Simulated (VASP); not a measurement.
# ScF3 (Pm-3m) in VASP: further runs, part 2 of 2

VASP 6.6.1.

## 4. Single point, PBE

Contents of INCAR:

```
SYSTEM = ScF3
PREC = Accurate ; ENCUT = 520
EDIFF = 1E-7 ; ISMEAR = 0
SIGMA = 0.017 ; LREAL = .False.
LASPH = .True. ; NELM = 100
ALGO = Normal ; ISIF = 2
LWAVE = .False. ; LCHARG = .False.
GGA = PE ; NBANDS = 24
```

Contents of KPOINTS:

```
regular mesh
0
Gamma
  7 7 7
  0 0 0
```

Contents of POSCAR:

```
ScF3
1.0
    4.0124500000      0.0000000000      0.0000000000
    0.0000000000      4.0124500000      0.0000000000
    0.0000000000      0.0000000000      4.0124500000
Sc F
1 3
Direct
    0.0000000000      0.0000000000      0.0000000000
    0.0000000000      0.0000000000      0.5000000000
    0.0000000000      0.5000000000      0.0000000000
    0.5000000000      0.0000000000      0.0000000000
```

Potentials or basis: VASP PAW PBE potentials, release 64 (Sc_sv, F).

On the command line:

```console
$ cat potpaw_PBE.64/Sc_sv/POTCAR potpaw_PBE.64/F/POTCAR > POTCAR
$ mpirun -np 1 vasp_std > vasp.out
```

OUTCAR:

```text
SYSTEM = ScF3
   PREC = Accurate
   ENCUT = 520
   EDIFF = 1E-7
   ISMEAR = 0
   LREAL = .False.
   LASPH = .True.
   NELM = 100
   ISIF = 2
   GGA = PE

 ion  position               nearest neighbor table
   1  0.000  0.000  0.000-   2 2.01   3 2.01   4 2.01   2 2.01   3 2.01   4 2.01
   2  0.000  0.000  0.500-   1 2.01   1 2.01
   3  0.000  0.500  0.000-   1 2.01   1 2.01
   4  0.500  0.000  0.000-   1 2.01   1 2.01

  LATTYP: Found a simple cubic cell.
 ALAT       =     4.0124500000

  Lattice vectors:

 A1 = (   4.0124500000,   0.0000000000,   0.0000000000)
 A2 = (   0.0000000000,   4.0124500000,   0.0000000000)
 A3 = (   0.0000000000,   0.0000000000,   4.0124500000)

Analysis of symmetry for initial positions (statically):
=====================================================================
 Subroutine PRICEL returns:
 Original cell was already a primitive cell.

 Routine SETGRP: Setting up the symmetry group for a
 simple cubic supercell.

 Subroutine GETGRP returns: Found 48 space group operations
 (whereof 48 operations were pure point group operations)
 out of a pool of 48 trial point group operations.

The static configuration has the point symmetry O_h .

Analysis of symmetry for dynamics (positions and initial velocities):
=====================================================================
 Subroutine PRICEL returns:
 Original cell was already a primitive cell.

 Routine SETGRP: Setting up the symmetry group for a
 simple cubic supercell.

 Subroutine GETGRP returns: Found 48 space group operations
 (whereof 48 operations were pure point group operations)
 out of a pool of 48 trial point group operations.

The dynamic configuration has the point symmetry O_h .

 Subroutine INISYM returns: Found 48 space group operations
 (whereof 48 operations are pure point group operations),
 and found     1 'primitive' translations

----------------------------------------------------------------------------------------

                                     Primitive cell

  volume of cell :      64.5995

  direct lattice vectors                    reciprocal lattice vectors
     4.012450000  0.000000000  0.000000000     0.249224289  0.000000000  0.000000000
     0.000000000  4.012450000  0.000000000     0.000000000  0.249224289  0.000000000
     0.000000000  0.000000000  4.012450000     0.000000000  0.000000000  0.249224289

  length of vectors
     4.012450000  4.012450000  4.012450000     0.249224289  0.249224289  0.249224289

  position of ions in fractional coordinates (direct lattice)
     0.000000000  0.000000000  0.000000000
     0.000000000  0.000000000  0.500000000
     0.000000000  0.500000000  0.000000000
     0.500000000  0.000000000  0.000000000

  ion indices of the primitive-cell ions
   primitive index   ion index
                 1           1
                 2           2
                 3           3
                 4           4

----------------------------------------------------------------------------------------

 KPOINTS: regular mesh

Automatic generation of k-mesh.
 Grid dimensions read from file:
 generate k-points for:    7    7    7

 Generating k-lattice:

  Cartesian coordinates                     Fractional coordinates (reciprocal lattice)
     0.035603470  0.000000000  0.000000000     0.142857143  0.000000000  0.000000000
     0.000000000  0.035603470  0.000000000     0.000000000  0.142857143  0.000000000
     0.000000000  0.000000000  0.035603470     0.000000000  0.000000000  0.142857143

  Length of vectors
     0.035603470  0.035603470  0.035603470

  Shift w.r.t. Gamma in fractional coordinates (k-lattice)
     0.000000000  0.000000000  0.000000000

 Subroutine IBZKPT returns following result:
 ===========================================

 Found     20 irreducible k-points:

 Following reciprocal coordinates:
            Coordinates               Weight
  0.000000  0.000000  0.000000      1.000000
  0.142857  0.000000  0.000000      6.000000
  0.285714  0.000000  0.000000      6.000000
  0.428571  0.000000  0.000000      6.000000
  0.142857  0.142857  0.000000     12.000000
  0.285714  0.142857  0.000000     24.000000
[... 12 lines left out ...]
  0.428571  0.428571  0.285714     24.000000
  0.428571  0.428571  0.428571      8.000000
   k-points           NKPTS =     20   k-points in BZ     NKDIM =     20   number of bands    NBANDS=     24
   number of dos      NEDOS =    301   number of ions     NIONS =      4
   total plane-waves  NPLWV =  27000
   dimension x,y,z NGX =    30 NGY =   30 NGZ =   30
   dimension x,y,z NGXF=    60 NGYF=   60 NGZF=   60
   ions per type =               1   3
   NGX,Y,Z   is equivalent  to a cutoff of  12.43, 12.43, 12.43 a.u.
   NGXF,Y,Z  is equivalent  to a cutoff of  24.86, 24.86, 24.86 a.u.
 SYSTEM =  ScF3
   PREC   = accura    normal or accurate (medium, high low for compatibility)
   ISTART =      0    job   : 0-new  1-cont  2-samecut
   ICHARG =      2    charge: 1-file 2-atom 10-const
   ISPIN  =      1    spin polarized calculation?
   LNONCOLLINEAR =      F non collinear calculations
   LSORBIT =      F    spin-orbit coupling
   LASPH  =      T    aspherical Exc in radial PAW
   ENCUT  =  520.0 eV  38.22 Ry    6.18 a.u.   7.46  7.46  7.46*2*pi/ulx,y,z
   NELM   =    100;   NELMIN=  2; NELMDL= -5     # of ELM steps
   EDIFF  = 0.1E-06   stopping-criterion for ELM
   LREAL  =      F    real-space projection
   EDIFFG = 0.1E-05   stopping-criterion for IOM
   NSW    =      0    number of steps for IOM
   IBRION =     -1    ionic relax: 0-MD 1-quasi-New 2-CG
   NFREE  =      0    steps in history (QN), initial steepest desc. (CG)
   ISIF   =      2    stress and relaxation
   ISYM   =      2    0-nonsym 1-usesym 2-fastsym
   POTIM  = 0.5000    time-step for ionic-motion
   TEBEG  =    0.0;   TEEND  =   0.0 temperature during run
   PSTRESS=    0.0 pullay stress
   NELECT =      32.0000    total number of electrons
   NUPDOWN=      -1.0000    fix difference up-down
   EMIN   =  10.00;   EMAX   =-10.00  energy-range for DOS
   EFERMI =   0.00;   METHOD = LEGACY
   ISMEAR =     0;   SIGMA  =   0.02  broadening in eV -4-tet -1-fermi 0-gaus
   EFERMI_NEDOS =   21; number of points for ismear=-14 and -15
   IALGO  =     38    algorithm
   IMIX   =      4    mixing-type and parameters
     AMIX     =   0.40;   BMIX     =  1.00
     AMIX_MAG =   1.60;   BMIX_MAG =  1.00
  volume/ion in A,a.u.               =      16.15       108.98
  Fermi-wavevector in a.u.,A,eV,Ry     =   1.295334  2.447827 22.829091  1.677891
  Thomas-Fermi vector in A             =   2.426861
   LORBIT       =      0    0 simple, 1 ext, 2 COOP (PROOUT), +10 PAW based schemes
   GGA     = PE    functional components
   LHFCALC =     F    Hartree Fock is set to
   AEXX    =    0.0000 exact exchange contribution
   IVDW    =     0    specifies the selected vdW correction
   LEPSILON=     F    determine dielectric tensor
   LRPA    =     F    only Hartree local field effects (RPA)
 non-spin polarized calculation
 Gauss-broadening in eV      SIGMA  =   0.02
  energy-cutoff  :      520.00
  volume of cell :       64.60
 maximum number of plane-waves:      1763
 NGX is ok and might be reduce to    30
   NGX = 15   NGY = 15   NGZ = 15

 number of electron      31.9999964 magnetization

 Free energy of the ion-electron system (eV)
  ---------------------------------------------------
  ext. energy  EPLUGINS =         0.00000000
  ---------------------------------------------------
  free energy    TOTEN  =       -27.50812518 eV

  energy without entropy =      -27.50812518  energy(sigma->0) =      -27.50812518

 E-fermi :  -3.3131     XC(G=0):  -8.2009

 val. band max:       -3.5296039134   @ k =   0.4286   0.4286   0.4286
 cond. band min:       2.8209629248   @ k =   0.0000   0.0000   0.0000
 fundamental gap:      6.3505668382
 Fermi energy:        -3.3130526735

 k-point     1 :       0.0000    0.0000    0.0000
  band No.  band energies     occupation
      1     -49.4429      2.00000
      2     -28.1105      2.00000
      3     -28.1105      2.00000
      4     -28.1105      2.00000
      5     -23.5623      2.00000
      6     -23.2979      2.00000
[... 529 lines left out ...]
     23      10.6413      0.00000
     24      11.3023      0.00000

------------------------ aborting loop because EDIFF is reached ----------------------------------------

  FORCE on cell =-STRESS in cart. coord.  units (eV):
  Direction    XX          YY          ZZ          XY          YZ          ZX
  --------------------------------------------------------------------------------------
  -------------------------------------------------------------------------------------
  Total        1.6984388      1.6984388      1.6984388      0.0000000     -0.0000000      0.0000000
  in kB       42.1241909     42.1241909     42.1241909      0.0000000     -0.0000000      0.0000000
  external PRESSURE =      42.1241909 kB  Pullay stress =       0.0000000 kB

 VOLUME and BASIS-vectors are now :
 -----------------------------------------------------------------------------
  energy-cutoff  :      520.00
  volume of cell :       64.60
      direct lattice vectors                 reciprocal lattice vectors
     4.012450000  0.000000000  0.000000000     0.249224289  0.000000000  0.000000000
     0.000000000  4.012450000  0.000000000     0.000000000  0.249224289  0.000000000
     0.000000000  0.000000000  4.012450000     0.000000000  0.000000000  0.249224289

 POSITION                                       TOTAL-FORCE (eV/Angst)
 -----------------------------------------------------------------------------------
      0.00000      0.00000      0.00000         0.000000      0.000000      0.000000
      0.00000      0.00000      2.00623         0.000000      0.000000      0.000000
      0.00000      2.00623      0.00000         0.000000      0.000000      0.000000
      2.00623      0.00000      0.00000         0.000000      0.000000      0.000000
 -----------------------------------------------------------------------------------
    total drift:                                0.000000      0.000000      0.000000

  FREE ENERGIE OF THE ION-ELECTRON SYSTEM (eV)
  ---------------------------------------------------
  free  energy   TOTEN  =       -27.5081251752 eV

  energy  without entropy=      -27.5081251752  energy(sigma->0) =      -27.50812518
```

Run time: 23 s. Hardware: 1 thread of AMD EPYC 9R14 (Zen 4), shared host; peak memory 0.15 GiB.

What came out:

| Quantity | Value |
| --- | --- |
| Free energy | -27.5081 eV |
| Pressure | 4.2 GPa |
| Band gap on the k mesh | 6.35 eV, indirect (least direct gap 6.84 eV) |

Caveat: an odd mesh through Γ misses points on the zone boundary, where band edges often lie.

## 5. Summary

| task | level | cell | cutoff (eV) | smearing | gap on the mesh (eV) | pressure (GPa) | relaxed volume (Å³/atom) |
| --- | --- | --- | --- | --- | --- | --- | --- |
| relaxation of cell and atoms | BLYP+D3(BJ) | relaxed | 600 | fermi-dirac 0.05 eV | 6.14 | 0.0 | 16.77 |
| relaxation of cell and atoms | BLYP+D4 | relaxed | 600 | fermi-dirac 0.05 eV | 6.14 | 0.0 | 16.80 |
| single point | PBE | as given | 520 | gaussian 0.017 eV | 6.35 | 4.2 | - |

Alike in all rows: potentials or basis VASP PAW PBE potentials, release 64 (Sc_sv, F); no spin polarisation; k mesh 7 × 7 × 7.

Caveats: an odd mesh through Γ misses points on the zone boundary, where band edges often lie; the PAW data sets were made with another functional, which shifts forces and pressure a little (some runs).

Total energies depend on the potentials used, so only differences within one code and one set of settings carry meaning.
